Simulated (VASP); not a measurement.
# HfOs (Pm-3m) in VASP: notebook

HfOs is run at these levels: PBEsol; tasks: vibrations by perturbation theory.

All numbers are computed with VASP 6.6.1; they aren't measurements. Logs are shortened: lines on timing, memory, paths and dates and some standing lists are left out, and cuts for length are marked.

## (1) The cell of the first run

The structure is cubic, space group Pm-3m (No. 221). The conventional cell has a = 3.191 Å, b = 3.191 Å, c = 3.191 Å, α = 90.00°, β = 90.00°, γ = 90.00°. Hf (site symmetry m-3m) has 8 Os at 2.76 Å and 6 Hf at 3.19 Å within 3.6 Å. Within 3.6 Å of Os (site symmetry m-3m) lie 8 Hf at 2.76 Å and 6 Os at 3.19 Å.

## (2) Vibrations by perturbation theory, PBEsol (16.25 Å³/atom)

File INCAR:

```
SYSTEM = HfOs
ALGO = Normal
EDIFF = 1E-8
ENCUT = 520
GGA = PS
IBRION = 8
ISIF = 2
ISMEAR = -1
LASPH = .TRUE.
LCHARG = .TRUE.
LREAL = .FALSE.
LWAVE = .FALSE.
NBANDS = 16
NELM = 100
NSW = 1
PREC = Accurate
SIGMA = 0.1
```

File KPOINTS:

```
k-points
0
G
  12 12 12
  0 0 0
```

File POSCAR:

```
HfOs
1.0
    3.1909443592      0.0000000000      0.0000000000
    0.0000000000      3.1909443592      0.0000000000
    0.0000000000      0.0000000000      3.1909443592
Hf Os
1 1
Direct
    0.0000000000      0.0000000000      0.0000000000
    0.5000000000      0.5000000000      0.5000000000
```

Potentials or basis: VASP PAW PBE potentials, release 64 (Hf_pv, Os).

Launch:

```sh
$ cat potpaw_PBE.64/Hf_pv/POTCAR potpaw_PBE.64/Os/POTCAR > POTCAR
$ mpirun -np 1 vasp_std > vasp.out
```

OUTCAR:

```text
SYSTEM = HfOs
   EDIFF = 1E-8
   ENCUT = 520
   GGA = PS
   IBRION = 8
   ISIF = 2
   ISMEAR = -1
   LASPH = .TRUE.
   LREAL = .FALSE.
   NELM = 100
   NSW = 1
   PREC = Accurate

 ion  position               nearest neighbor table
   1  0.000  0.000  0.000-   2 2.76   2 2.76   2 2.76   2 2.76   2 2.76   2 2.76   2 2.76   2 2.76

   2  0.500  0.500  0.500-   1 2.76   1 2.76   1 2.76   1 2.76   1 2.76   1 2.76   1 2.76   1 2.76

  LATTYP: Found a simple cubic cell.
 ALAT       =     3.1909443592

  Lattice vectors:

 A1 = (   3.1909443592,   0.0000000000,   0.0000000000)
 A2 = (   0.0000000000,   3.1909443592,   0.0000000000)
 A3 = (   0.0000000000,   0.0000000000,   3.1909443592)

Analysis of symmetry for initial positions (statically):
=====================================================================
 Subroutine PRICEL returns:
 Original cell was already a primitive cell.

 Routine SETGRP: Setting up the symmetry group for a
 simple cubic supercell.

 Subroutine GETGRP returns: Found 48 space group operations
 (whereof 48 operations were pure point group operations)
 out of a pool of 48 trial point group operations.

The static configuration has the point symmetry O_h .

Analysis of symmetry for dynamics (positions and initial velocities):
=====================================================================
 Subroutine PRICEL returns:
 Original cell was already a primitive cell.

 Routine SETGRP: Setting up the symmetry group for a
 simple cubic supercell.

 Subroutine GETGRP returns: Found 48 space group operations
 (whereof 48 operations were pure point group operations)
 out of a pool of 48 trial point group operations.

The dynamic configuration has the point symmetry O_h .

 Subroutine INISYM returns: Found 48 space group operations
 (whereof 48 operations are pure point group operations),
 and found     1 'primitive' translations

----------------------------------------------------------------------------------------

                                     Primitive cell

  volume of cell :      32.4906

  direct lattice vectors                    reciprocal lattice vectors
     3.190944359  0.000000000  0.000000000     0.313386850  0.000000000  0.000000000
     0.000000000  3.190944359  0.000000000     0.000000000  0.313386850  0.000000000
     0.000000000  0.000000000  3.190944359     0.000000000  0.000000000  0.313386850

  length of vectors
     3.190944359  3.190944359  3.190944359     0.313386850  0.313386850  0.313386850

  position of ions in fractional coordinates (direct lattice)
     0.000000000  0.000000000  0.000000000
     0.500000000  0.500000000  0.500000000

  ion indices of the primitive-cell ions
   primitive index   ion index
                 1           1
                 2           2

----------------------------------------------------------------------------------------

 KPOINTS: k-points

Automatic generation of k-mesh.
 Grid dimensions read from file:
 generate k-points for:   12   12   12

 Generating k-lattice:

  Cartesian coordinates                     Fractional coordinates (reciprocal lattice)
     0.026115571  0.000000000  0.000000000     0.083333333  0.000000000  0.000000000
     0.000000000  0.026115571  0.000000000     0.000000000  0.083333333  0.000000000
     0.000000000  0.000000000  0.026115571     0.000000000  0.000000000  0.083333333

  Length of vectors
     0.026115571  0.026115571  0.026115571
[... 76 lines left out ...]
  Fermi-wavevector in a.u.,A,eV,Ry     =   1.344559  2.540848 24.597131  1.807838
  Thomas-Fermi vector in A             =   2.472543
   LORBIT       =      0    0 simple, 1 ext, 2 COOP (PROOUT), +10 PAW based schemes
   GGA     = PS    functional components
   LHFCALC =     F    Hartree Fock is set to
   AEXX    =    0.0000 exact exchange contribution
   IVDW    =     0    specifies the selected vdW correction
   LEPSILON=     F    determine dielectric tensor
   LRPA    =     F    only Hartree local field effects (RPA)
 non-spin polarized calculation
  energy-cutoff  :      520.00
  volume of cell :       32.49
 maximum number of plane-waves:       912
 NGX is ok and might be reduce to    24
   NGX = 11   NGY = 11   NGZ = 11

--------------------------------------- Ionic step        1  -------------------------------------------

 number of electron      17.9999998 magnetization

 Free energy of the ion-electron system (eV)
  ---------------------------------------------------
  ext. energy  EPLUGINS =         0.00000000
  ---------------------------------------------------
  free energy    TOTEN  =       -24.13309221 eV

  energy without entropy =      -24.12513661  energy(sigma->0) =      -24.12911441

 E-fermi :   7.3719     XC(G=0): -13.1096

 val. band max:        7.2297969842   @ k =   0.5000   0.4167   0.1667
 cond. band min:       7.3893972529   @ k =   0.4167   0.0833   0.0833
 fundamental gap:      0.1596002687
 Fermi energy:         7.3719173039

 k-point     1 :       0.0000    0.0000    0.0000
  band No.  band energies     occupation
      1     -22.7527      2.00000
      2     -22.7527      2.00000
      3     -22.7527      2.00000
      4      -1.8734      2.00000
      5       1.7355      2.00000
      6       1.7355      2.00000
[... 433 lines left out ...]
      3     -22.7007      2.00000
      4       1.4204      2.00000
      5       2.0255      2.00000
      6       4.1502      2.00000
[... 8 lines left out ...]
     15      14.0565      0.00000
     16      18.7824      0.00000

 [... further k-points ...]

------------------------ aborting loop because EDIFF is reached ----------------------------------------

  FORCE on cell =-STRESS in cart. coord.  units (eV):
  Direction    XX          YY          ZZ          XY          YZ          ZX
  --------------------------------------------------------------------------------------
  -------------------------------------------------------------------------------------
  Total        1.4114224      1.4114224      1.4114224     -0.0000000     -0.0000000     -0.0000000
  in kB       69.6001042     69.6001042     69.6001042     -0.0000000     -0.0000000     -0.0000000
  external PRESSURE =      69.6001042 kB  Pullay stress =       0.0000000 kB

 VOLUME and BASIS-vectors are now :
 -----------------------------------------------------------------------------
  energy-cutoff  :      520.00
  volume of cell :       32.49
      direct lattice vectors                 reciprocal lattice vectors
     3.190944359  0.000000000  0.000000000     0.313386850  0.000000000  0.000000000
     0.000000000  3.190944359  0.000000000     0.000000000  0.313386850  0.000000000
     0.000000000  0.000000000  3.190944359     0.000000000  0.000000000  0.313386850

 POSITION                                       TOTAL-FORCE (eV/Angst)
 -----------------------------------------------------------------------------------
      0.00000      0.00000      0.00000         0.000000      0.000000      0.000000
      1.59547      1.59547      1.59547         0.000000      0.000000      0.000000
 -----------------------------------------------------------------------------------
    total drift:                                0.000000      0.000000     -0.000000

  FREE ENERGIE OF THE ION-ELECTRON SYSTEM (eV)
  ---------------------------------------------------
  free  energy   TOTEN  =       -24.1330922085 eV

  energy  without entropy=      -24.1251366106  energy(sigma->0) =      -24.12911441

[... ionic steps 2 to 3 ...]

--------------------------------------- Ionic step        4  -------------------------------------------

------------------------ aborting loop because EDIFF is reached ----------------------------------------

[... ionic steps 5 to 6 ...]

--------------------------------------- Ionic step        7  -------------------------------------------

 Free energy of the ion-electron system (eV)
  ---------------------------------------------------
  ---------------------------------------------------
  free energy    TOTEN  =        -0.21370908 eV

  energy without entropy =       -0.21370908

------------------------ aborting loop because EDIFF is reached ----------------------------------------

 INTERNAL STRAIN TENSOR  FOR ION    2  DIRECTION 1   (eV/Angst):
 -----------------------------------------------------------------------------
     0.06265 -0.00000  0.00000
    -0.00000 -0.01440  0.00000
     0.00000  0.00000 -0.01440

 INTERNAL STRAIN TENSOR FOR ION    2 for displacements in x,y,z  (eV/Angst):
          X           Y           Z          XY          YZ          ZX
  --------------------------------------------------------------------------------
  x     0.00000     0.00000     0.00000     0.00000     0.00000     0.00000
  y     0.00000     0.00000     0.00000     0.00000     0.00000     0.00000
  z     0.00000     0.00000     0.00000     0.00000     0.00000     0.00000

 SECOND DERIVATIVES (NOT SYMMETRIZED)
 ------------------------------------
               1X          1Y          1Z          2X          2Y          2Z
  1X    -9.564604    0.000000   -0.000000    9.564604   -0.000000    0.000000
  1Y    -0.000000   -9.564604    0.000000    0.000000    9.564604   -0.000000
  1Z     0.000000    0.000000   -9.564604   -0.000000   -0.000000    9.564604
  2X     9.574371    0.000000    0.000000   -9.574371   -0.000000   -0.000000
  2Y     0.000000    9.574371   -0.000000   -0.000000   -9.574371    0.000000
  2Z    -0.000000   -0.000000    9.574371    0.000000    0.000000   -9.574371

 Eigenvectors and eigenvalues of the dynamical matrix
 ----------------------------------------------------

   1 f  =    5.039762 THz    31.665759 2PiTHz  168.108368 cm-1    20.842772 meV
             X         Y         Z           dx          dy          dz
      0.000000  0.000000  0.000000     0.718071   -0.000000   -0.000000
      1.595472  1.595472  1.595472    -0.695970   -0.000000    0.000000
[... 21 lines left out ...]
   6 f/i=    0.001285 THz     0.008075 2PiTHz    0.042871 cm-1     0.005315 meV
             X         Y         Z           dx          dy          dz
      0.000000  0.000000  0.000000    -0.000000    0.000000   -0.695970
      1.595472  1.595472  1.595472    -0.000000    0.000000   -0.718071

--------------------------------------------------------------------------------------------------------

 ELASTIC MODULI CONTR FROM IONIC RELAXATION (kBar)
 Direction    XX          YY          ZZ          XY          YZ          ZX
 --------------------------------------------------------------------------------
 XX           0.0000      0.0000      0.0000      0.0000      0.0000      0.0000
 YY           0.0000      0.0000      0.0000      0.0000      0.0000      0.0000
 ZZ           0.0000      0.0000      0.0000      0.0000      0.0000      0.0000
 XY           0.0000      0.0000      0.0000      0.0000      0.0000      0.0000
 YZ           0.0000      0.0000      0.0000      0.0000      0.0000      0.0000
 ZX           0.0000      0.0000      0.0000      0.0000      0.0000      0.0000
 --------------------------------------------------------------------------------
```

Wall time 99 s (1 thread of Intel Xeon 6975P-C (Granite Rapids), shared host); peak memory 0.35 GiB.

What came out:

```yaml
Highest_phonon_frequency_at_Γ: 168 cm⁻¹
```

Phonon frequencies in cm⁻¹ (negative: imaginary):
| q point | frequencies |
| --- | --- |
| (0.000, 0.000, 0.000) | 0 0 0 168 168 168 |

Caveat: the cell stands under pressure or tension, which shifts response properties; the PAW data sets were made with another functional, which shifts forces and pressure a little; spin-orbit coupling is left out, which moves the levels of the heavy elements.

(Continued in part 2 of 2.)
